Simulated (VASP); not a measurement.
# ScIn in VASP: settings compared, part 2 of 2

VASP 6.6.1. The steps go on from the part before.

## Step 4: Work function, PBE

Contents of INCAR:

```
ALGO = Normal ; DIPOL = 0.5 0.5 0.500
EDIFF = 1E-7 ; ENCUT = 520
GGA = PE ; IDIPOL = 3
ISIF = 2 ; ISMEAR = -1
LASPH = True ; LCHARG = True
LDIPOL = True ; LELF = True
LREAL = False ; LVACPOTAV = True
LVHAR = True ; LWAVE = False
NELM = 80 ; PREC = Accurate
SIGMA = 0.05
```

Contents of KPOINTS:

```
k-points
0
Gamma
  6 6 1
```

Contents of POSCAR:

```
ScIn
1.0
    3.1949435800      0.0000000000      0.0000000000
    0.0000000000      3.1949435800      0.0000000000
    0.0000000000      0.0000000000     25.9493383500
In Sc
3 3
Direct
    0.5000000000      0.5000000000      0.2890247103
    0.5000000000      0.5000000000      0.4578049421
    0.5000000000      0.5000000000      0.6265851738
    0.0000000000      0.0000000000      0.3734148262
    0.0000000000      0.0000000000      0.5421950579
    0.0000000000      0.0000000000      0.7109752897
```

Potentials or basis: VASP PAW PBE potentials, release 64 (In_d, Sc_sv).

Started as:

```console
cat potpaw_PBE.64/In_d/POTCAR potpaw_PBE.64/Sc_sv/POTCAR > POTCAR
mpirun -np 1 vasp_std > vasp.out
```

OUTCAR:

```text
EDIFF = 1E-7
   ENCUT = 520
   GGA = PE
   ISIF = 2
   ISMEAR = -1
   LASPH = True
   LREAL = False
   NELM = 80
   PREC = Accurate

 ion  position               nearest neighbor table
   1  0.500  0.500  0.289-   4 3.15   4 3.15   4 3.15   4 3.15
   2  0.500  0.500  0.458-   5 3.15   5 3.15   5 3.15   5 3.15   4 3.15   4 3.15   4 3.15   4 3.15

   3  0.500  0.500  0.627-   5 3.15   6 3.15   5 3.15   6 3.15   5 3.15   6 3.15   5 3.15   6 3.15

   4  0.000  0.000  0.373-   1 3.15   2 3.15   1 3.15   2 3.15   1 3.15   2 3.15   1 3.15   2 3.15

   5  0.000  0.000  0.542-   2 3.15   2 3.15   2 3.15   2 3.15   3 3.15   3 3.15   3 3.15   3 3.15

   6  0.000  0.000  0.711-   3 3.15   3 3.15   3 3.15   3 3.15

  LATTYP: Found a simple tetragonal cell.
 ALAT       =     3.1949435800
 C/A-ratio  =     8.1220020636

  Lattice vectors:

 A1 = (   3.1949435800,   0.0000000000,   0.0000000000)
 A2 = (   0.0000000000,   3.1949435800,   0.0000000000)
 A3 = (   0.0000000000,   0.0000000000,  25.9493383500)

Analysis of symmetry for initial positions (statically):
=====================================================================
 Subroutine PRICEL returns:
 Original cell was already a primitive cell.

 Routine SETGRP: Setting up the symmetry group for a
 simple tetragonal supercell.

 Subroutine GETGRP returns: Found  8 space group operations
 (whereof  8 operations were pure point group operations)
 out of a pool of 16 trial point group operations.

The static configuration has the point symmetry C_4v.

Analysis of symmetry for dynamics (positions and initial velocities):
=====================================================================
 Subroutine PRICEL returns:
 Original cell was already a primitive cell.

 Routine SETGRP: Setting up the symmetry group for a
 simple tetragonal supercell.

 Subroutine GETGRP returns: Found  8 space group operations
 (whereof  8 operations were pure point group operations)
 out of a pool of 16 trial point group operations.

The dynamic configuration has the point symmetry C_4v.

 Subroutine INISYM returns: Found  8 space group operations
 (whereof  8 operations are pure point group operations),
 and found     1 'primitive' translations

----------------------------------------------------------------------------------------

                                     Primitive cell

  volume of cell :     264.8821

  direct lattice vectors                    reciprocal lattice vectors
     3.194943580  0.000000000  0.000000000     0.312994573  0.000000000  0.000000000
     0.000000000  3.194943580  0.000000000     0.000000000  0.312994573  0.000000000
     0.000000000  0.000000000 25.949338350     0.000000000  0.000000000  0.038536628

  length of vectors
     3.194943580  3.194943580 25.949338350     0.312994573  0.312994573  0.038536628

  position of ions in fractional coordinates (direct lattice)
     0.500000000  0.500000000  0.289024710
     0.500000000  0.500000000  0.457804942
     0.500000000  0.500000000  0.626585174
     0.000000000  0.000000000  0.373414826
     0.000000000  0.000000000  0.542195058
     0.000000000  0.000000000  0.710975290

  ion indices of the primitive-cell ions
   primitive index   ion index
                 1           1
                 2           2
                 3           3
[... 40 lines left out ...]
  0.500000  0.333333  0.000000      4.000000
  0.500000  0.500000  0.000000      1.000000
   k-points           NKPTS =     10   k-points in BZ     NKDIM =     10   number of bands    NBANDS=     43
   number of dos      NEDOS =    301   number of ions     NIONS =      6
   total plane-waves  NPLWV = 112896
   dimension x,y,z NGX =    24 NGY =   24 NGZ =  196
   dimension x,y,z NGXF=    48 NGYF=   48 NGZF=  392
   ions per type =               3   3
   NGX,Y,Z   is equivalent  to a cutoff of  12.49, 12.49, 12.56 a.u.
   NGXF,Y,Z  is equivalent  to a cutoff of  24.98, 24.98, 25.11 a.u.
 SYSTEM =  unknown system
   PREC   = accura    normal or accurate (medium, high low for compatibility)
   ISTART =      0    job   : 0-new  1-cont  2-samecut
   ICHARG =      2    charge: 1-file 2-atom 10-const
   ISPIN  =      1    spin polarized calculation?
   LNONCOLLINEAR =      F non collinear calculations
   LSORBIT =      F    spin-orbit coupling
   LASPH  =      T    aspherical Exc in radial PAW
   ENCUT  =  520.0 eV  38.22 Ry    6.18 a.u.   5.94  5.94 48.25*2*pi/ulx,y,z
   NELM   =     80;   NELMIN=  2; NELMDL= -5     # of ELM steps
   EDIFF  = 0.1E-06   stopping-criterion for ELM
   LREAL  =      F    real-space projection
   EDIFFG = 0.1E-05   stopping-criterion for IOM
   NSW    =      0    number of steps for IOM
   IBRION =     -1    ionic relax: 0-MD 1-quasi-New 2-CG
   NFREE  =      0    steps in history (QN), initial steepest desc. (CG)
   ISIF   =      2    stress and relaxation
   ISYM   =      2    0-nonsym 1-usesym 2-fastsym
   POTIM  = 0.5000    time-step for ionic-motion
   TEBEG  =    0.0;   TEEND  =   0.0 temperature during run
   PSTRESS=    0.0 pullay stress
   NELECT =      72.0000    total number of electrons
   NUPDOWN=      -1.0000    fix difference up-down
   EMIN   =  10.00;   EMAX   =-10.00  energy-range for DOS
   EFERMI =   0.00;   METHOD = LEGACY
   ISMEAR =    -1;   SIGMA  =   0.05  broadening in eV -4-tet -1-fermi 0-gaus
   EFERMI_NEDOS =   21; number of points for ismear=-14 and -15
   IALGO  =     38    algorithm
   IMIX   =      4    mixing-type and parameters
     AMIX     =   0.40;   BMIX     =  1.00
     AMIX_MAG =   1.60;   BMIX_MAG =  1.00
  volume/ion in A,a.u.               =      44.15       297.92
  Fermi-wavevector in a.u.,A,eV,Ry     =   1.060477  2.004012 15.301281  1.124612
  Thomas-Fermi vector in A             =   2.195860
   LORBIT       =      0    0 simple, 1 ext, 2 COOP (PROOUT), +10 PAW based schemes
   GGA     = PE    functional components
   LHFCALC =     F    Hartree Fock is set to
   AEXX    =    0.0000 exact exchange contribution
   IVDW    =     0    specifies the selected vdW correction
   LEPSILON=     F    determine dielectric tensor
   LRPA    =     F    only Hartree local field effects (RPA)
 non-spin polarized calculation
  energy-cutoff  :      520.00
  volume of cell :      264.88
 maximum number of plane-waves:      7216
 NGX is ok and might be reduce to    24
   NGX = 11   NGY = 11   NGZ = 97

 dipolmoment           0.000000      0.000000      0.100586 electrons x Angstroem

 number of electron      72.0000027 magnetization

 dipolmoment           0.000000      0.000000     -0.019156 electrons x Angstroem

 Free energy of the ion-electron system (eV)
  ---------------------------------------------------
  ext. energy  EPLUGINS =         0.00000000
  ---------------------------------------------------
  free energy    TOTEN  =       -27.23977363 eV

  energy without entropy =      -27.16498181  energy(sigma->0) =      -27.20237772

 E-fermi :   1.6304     XC(G=0):  -6.1737

 val. band max:        1.6299224241   @ k =   0.3333   0.3333   0.0000
 cond. band min:       1.6369039102   @ k =   0.5000   0.1667   0.0000
 fundamental gap:      0.0069814860
 Fermi energy:         1.6303866165

 k-point     1 :       0.0000    0.0000    0.0000
  band No.  band energies     occupation
      1     -48.4727      2.00000
      2     -48.1511      2.00000
      3     -48.1077      2.00000
      4     -27.2245      2.00000
      5     -26.9099      2.00000
      6     -26.9099      2.00000
[... 449 lines left out ...]
     42       2.9668      0.00000
     43       3.6300      0.00000

------------------------ aborting loop because EDIFF is reached ----------------------------------------

  FORCE on cell =-STRESS in cart. coord.  units (eV):
  Direction    XX          YY          ZZ          XY          YZ          ZX
  --------------------------------------------------------------------------------------
  -------------------------------------------------------------------------------------
  Total       -0.2166026     -0.2166026     -0.6360958      0.0000000      0.0000000      0.0000000
  in kB       -1.3101518     -1.3101518     -3.8475161      0.0000000      0.0000000      0.0000000
  external PRESSURE =      -2.1559399 kB  Pullay stress =       0.0000000 kB

 VOLUME and BASIS-vectors are now :
 -----------------------------------------------------------------------------
  energy-cutoff  :      520.00
  volume of cell :      264.88
      direct lattice vectors                 reciprocal lattice vectors
     3.194943580  0.000000000  0.000000000     0.312994573  0.000000000  0.000000000
     0.000000000  3.194943580  0.000000000     0.000000000  0.312994573  0.000000000
     0.000000000  0.000000000 25.949338350     0.000000000  0.000000000  0.038536628

 POSITION                                       TOTAL-FORCE (eV/Angst)
 -----------------------------------------------------------------------------------
      1.59747      1.59747      7.50000         0.000000     -0.000000      0.234493
      1.59747      1.59747     11.87974        -0.000000     -0.000000      0.058737
      1.59747      1.59747     16.25947        -0.000000     -0.000000      0.092946
      0.00000      0.00000      9.68987        -0.000000      0.000000     -0.305930
      0.00000      0.00000     14.06960        -0.000000     -0.000000      0.021668
      0.00000      0.00000     18.44934        -0.000000     -0.000000     -0.101913
 -----------------------------------------------------------------------------------
    total drift:                                0.000000     -0.000000      0.000250

  FREE ENERGIE OF THE ION-ELECTRON SYSTEM (eV)
  ---------------------------------------------------
  free  energy   TOTEN  =       -27.2397736327 eV

  energy  without entropy=      -27.1649818084  energy(sigma->0) =      -27.20237772

 vacuum level on the upper side and lower side of the slab         5.385         5.725
```

Run time: 6.4 min. Hardware: 1 thread of Intel Xeon Platinum 8175M at 2.50GHz (Skylake/Cascade Lake), shared host; peak memory 0.37 GiB.

What came out:

* Free energy: -27.2398 eV
* Largest force: 0.306 eV/Å
* Band gap on the k mesh: none (metal or under the smearing width)
* Work function of the upper face: 3.75 eV
* Work function of the lower face: 4.09 eV

Forces on the atoms (eV/Å):
```
In   0.000  0.000  0.234
In   0.000  0.000  0.059
In   0.000  0.000  0.093
Sc   0.000  0.000 -0.306
Sc   0.000  0.000  0.022
Sc   0.000  0.000 -0.102
```

## Step 5: Work function, PBEsol

Edit INCAR of step 4 so:

```diff
@@ -2,3 +2,3 @@
 EDIFF = 1E-7 ; ENCUT = 520
-GGA = PE ; IDIPOL = 3
+GGA = PS ; IDIPOL = 3
 ISIF = 2 ; ISMEAR = -1
```

KPOINTS is that of step 4.

POSCAR is that of step 4.

Potentials or basis: VASP PAW PBE potentials, release 64 (In_d, Sc_sv).

Started as:

```console
cat potpaw_PBE.64/In_d/POTCAR potpaw_PBE.64/Sc_sv/POTCAR > POTCAR
mpirun -np 1 vasp_std > vasp.out
```

OUTCAR:

```text
EDIFF = 1E-7
   ENCUT = 520
   GGA = PS
   ISIF = 2
   ISMEAR = -1
   LASPH = True
   LREAL = False
   NELM = 80
   PREC = Accurate

 ion  position               nearest neighbor table
   1  0.500  0.500  0.289-   4 3.15   4 3.15   4 3.15   4 3.15
   2  0.500  0.500  0.458-   5 3.15   5 3.15   5 3.15   5 3.15   4 3.15   4 3.15   4 3.15   4 3.15

   3  0.500  0.500  0.627-   5 3.15   6 3.15   5 3.15   6 3.15   5 3.15   6 3.15   5 3.15   6 3.15

   4  0.000  0.000  0.373-   1 3.15   2 3.15   1 3.15   2 3.15   1 3.15   2 3.15   1 3.15   2 3.15

   5  0.000  0.000  0.542-   2 3.15   2 3.15   2 3.15   2 3.15   3 3.15   3 3.15   3 3.15   3 3.15

   6  0.000  0.000  0.711-   3 3.15   3 3.15   3 3.15   3 3.15

  LATTYP: Found a simple tetragonal cell.
 ALAT       =     3.1949435800
 C/A-ratio  =     8.1220020636

  Lattice vectors:

 A1 = (   3.1949435800,   0.0000000000,   0.0000000000)
 A2 = (   0.0000000000,   3.1949435800,   0.0000000000)
 A3 = (   0.0000000000,   0.0000000000,  25.9493383500)

Analysis of symmetry for initial positions (statically):
=====================================================================
 Subroutine PRICEL returns:
[... 177 lines left out ...]
  band No.  band energies     occupation
      1     -48.3702      2.00000
      2     -48.0355      2.00000
      3     -47.9966      2.00000
      4     -27.2124      2.00000
      5     -26.8911      2.00000
      6     -26.8911      2.00000
[... 449 lines left out ...]
     42       2.8579      0.00000
     43       3.5339      0.00000

------------------------ aborting loop because EDIFF is reached ----------------------------------------

  FORCE on cell =-STRESS in cart. coord.  units (eV):
  Direction    XX          YY          ZZ          XY          YZ          ZX
  --------------------------------------------------------------------------------------
  -------------------------------------------------------------------------------------
  Total       -2.8172107     -2.8172107     -2.9403847      0.0000000      0.0000000     -0.0000000
  in kB      -17.0402999    -17.0402999    -17.7853356      0.0000000      0.0000000     -0.0000000
  external PRESSURE =     -17.2886451 kB  Pullay stress =       0.0000000 kB

 VOLUME and BASIS-vectors are now :
 -----------------------------------------------------------------------------
  energy-cutoff  :      520.00
  volume of cell :      264.88
      direct lattice vectors                 reciprocal lattice vectors
     3.194943580  0.000000000  0.000000000     0.312994573  0.000000000  0.000000000
     0.000000000  3.194943580  0.000000000     0.000000000  0.312994573  0.000000000
     0.000000000  0.000000000 25.949338350     0.000000000  0.000000000  0.038536628

 POSITION                                       TOTAL-FORCE (eV/Angst)
 -----------------------------------------------------------------------------------
      1.59747      1.59747      7.50000         0.000000     -0.000000      0.444484
      1.59747      1.59747     11.87974         0.000000      0.000000      0.055685
      1.59747      1.59747     16.25947         0.000000      0.000000      0.093235
      0.00000      0.00000      9.68987         0.000000      0.000000     -0.303176
      0.00000      0.00000     14.06960         0.000000      0.000000      0.023110
      0.00000      0.00000     18.44934        -0.000000      0.000000     -0.313339
 -----------------------------------------------------------------------------------
    total drift:                                0.000000     -0.000000     -0.004345

  FREE ENERGIE OF THE ION-ELECTRON SYSTEM (eV)
  ---------------------------------------------------
  free  energy   TOTEN  =       -29.7019368669 eV

  energy  without entropy=      -29.6271691928  energy(sigma->0) =      -29.66455303

 vacuum level on the upper side and lower side of the slab         5.313         5.703
```

stdout:

```text
POSCAR found type information on POSCAR InSc
 POSCAR found :  2 types and       6 ions
 scaLAPACK will be used
 -----------------------------------------------------------------------------
[... 23 lines left out ...]
|     Did not find any points to average over, which means that no vacuum     |
|     field-free region was found. Please increase the size of  your cell     |
|     in the dimension of the dipole correction to obtain accurate            |
|     workfunction values.                                                    |
|                                                                             |
 -----------------------------------------------------------------------------
```

It took 5.5 min on 1 thread of Intel Xeon Platinum 8175M at 2.50GHz (Skylake/Cascade Lake), shared host; peak memory 0.36 GiB.

Results:

- Free energy: -29.7019 eV
- Largest force: 0.444 eV/Å
- Band gap on the k mesh: none (metal or under the smearing width)
- Work function of the upper face: 3.79 eV
- Work function of the lower face: 4.18 eV

Forces on the atoms (eV/Å):
```
In   0.000  0.000  0.444
In   0.000  0.000  0.056
In   0.000  0.000  0.093
Sc   0.000  0.000 -0.303
Sc   0.000  0.000  0.023
Sc   0.000  0.000 -0.313
```

Caveat: the PAW data sets were made with another functional, which shifts forces and pressure a little.

## Step 6: Work function, RPBE

Edit INCAR of step 5 so:

```diff
@@ -2,3 +2,3 @@
 EDIFF = 1E-7 ; ENCUT = 520
-GGA = PS ; IDIPOL = 3
+GGA = RP ; IDIPOL = 3
 ISIF = 2 ; ISMEAR = -1
```

KPOINTS is that of step 5.

POSCAR is that of step 5.

Potentials or basis: VASP PAW PBE potentials, release 64 (In_d, Sc_sv).

Started as:

```console
cat potpaw_PBE.64/In_d/POTCAR potpaw_PBE.64/Sc_sv/POTCAR > POTCAR
mpirun -np 1 vasp_std > vasp.out
```

OUTCAR:

```text
EDIFF = 1E-7
   ENCUT = 520
   GGA = RP
   ISIF = 2
   ISMEAR = -1
   LASPH = True
   LREAL = False
   NELM = 80
   PREC = Accurate

 ion  position               nearest neighbor table
   1  0.500  0.500  0.289-   4 3.15   4 3.15   4 3.15   4 3.15
   2  0.500  0.500  0.458-   5 3.15   5 3.15   5 3.15   5 3.15   4 3.15   4 3.15   4 3.15   4 3.15

   3  0.500  0.500  0.627-   5 3.15   6 3.15   5 3.15   6 3.15   5 3.15   6 3.15   5 3.15   6 3.15

   4  0.000  0.000  0.373-   1 3.15   2 3.15   1 3.15   2 3.15   1 3.15   2 3.15   1 3.15   2 3.15

   5  0.000  0.000  0.542-   2 3.15   2 3.15   2 3.15   2 3.15   3 3.15   3 3.15   3 3.15   3 3.15

   6  0.000  0.000  0.711-   3 3.15   3 3.15   3 3.15   3 3.15

[... 655 lines left out ...]
  Total        1.6969964      1.6969964      1.0150729      0.0000000      0.0000000      0.0000000
  in kB       10.2645241     10.2645241      6.1398132      0.0000000      0.0000000      0.0000000
  external PRESSURE =       8.8896205 kB  Pullay stress =       0.0000000 kB

 VOLUME and BASIS-vectors are now :
 -----------------------------------------------------------------------------
  energy-cutoff  :      520.00
  volume of cell :      264.88
      direct lattice vectors                 reciprocal lattice vectors
     3.194943580  0.000000000  0.000000000     0.312994573  0.000000000  0.000000000
     0.000000000  3.194943580  0.000000000     0.000000000  0.312994573  0.000000000
     0.000000000  0.000000000 25.949338350     0.000000000  0.000000000  0.038536628

 POSITION                                       TOTAL-FORCE (eV/Angst)
 -----------------------------------------------------------------------------------
      1.59747      1.59747      7.50000        -0.000000     -0.000000      0.093582
      1.59747      1.59747     11.87974        -0.000000     -0.000000      0.061147
      1.59747      1.59747     16.25947         0.000000     -0.000000      0.094486
      0.00000      0.00000      9.68987         0.000000     -0.000000     -0.320284
      0.00000      0.00000     14.06960         0.000000     -0.000000      0.020604
      0.00000      0.00000     18.44934         0.000000      0.000000      0.050466
 -----------------------------------------------------------------------------------
    total drift:                                0.000000     -0.000000      0.000471

  FREE ENERGIE OF THE ION-ELECTRON SYSTEM (eV)
  ---------------------------------------------------
  free  energy   TOTEN  =       -25.1263254056 eV

  energy  without entropy=      -25.0520431397  energy(sigma->0) =      -25.08918427

 vacuum level on the upper side and lower side of the slab         5.416         5.708
```

Wall time 6.1 min (1 thread of Intel Xeon Platinum 8175M at 2.50GHz (Skylake/Cascade Lake), shared host); peak memory 0.36 GiB.

What came out:

```yaml
Free_energy: -25.1263 eV
Largest_force: 0.320 eV/Å
Band_gap_on_the_k_mesh: none (metal or under the smearing width)
Work_function_of_the_upper_face: 3.66 eV
Work_function_of_the_lower_face: 3.95 eV
```

Forces on the atoms (eV/Å):
```
In   0.000  0.000  0.094
In   0.000  0.000  0.061
In   0.000  0.000  0.094
Sc   0.000  0.000 -0.320
Sc   0.000  0.000  0.021
Sc   0.000  0.000  0.050
```

Caveat: the PAW data sets were made with another functional, which shifts forces and pressure a little.

## Step 7: The runs side by side

```csv
level,potentials or basis,k mesh,gap on the mesh (eV),largest force (eV/Å),work function (eV)
PBE,"VASP PAW PBE potentials, release 64 (In_d, Sc_sv)",8 × 8 × 1,none,0.16,-
LDA,"VASP PAW LDA potentials, release 64 (In_d, Sc_sv)",6 × 6 × 1,none,0.60,3.91
PBE,"VASP PAW PBE potentials, release 64 (In_d, Sc_sv)",6 × 6 × 1,none,0.31,3.75
PBEsol,"VASP PAW PBE potentials, release 64 (In_d, Sc_sv)",6 × 6 × 1,none,0.44,3.79
RPBE,"VASP PAW PBE potentials, release 64 (In_d, Sc_sv)",6 × 6 × 1,none,0.32,3.66
```

Alike in all rows: task work function; no spin polarisation; cell as given; cutoff (eV) 520; smearing fermi-dirac 0.05 eV.

Caveats: the PAW data sets were made with another functional, which shifts forces and pressure a little (some runs).

Total energies depend on the potentials used, so only differences within one code and one set of settings carry meaning.
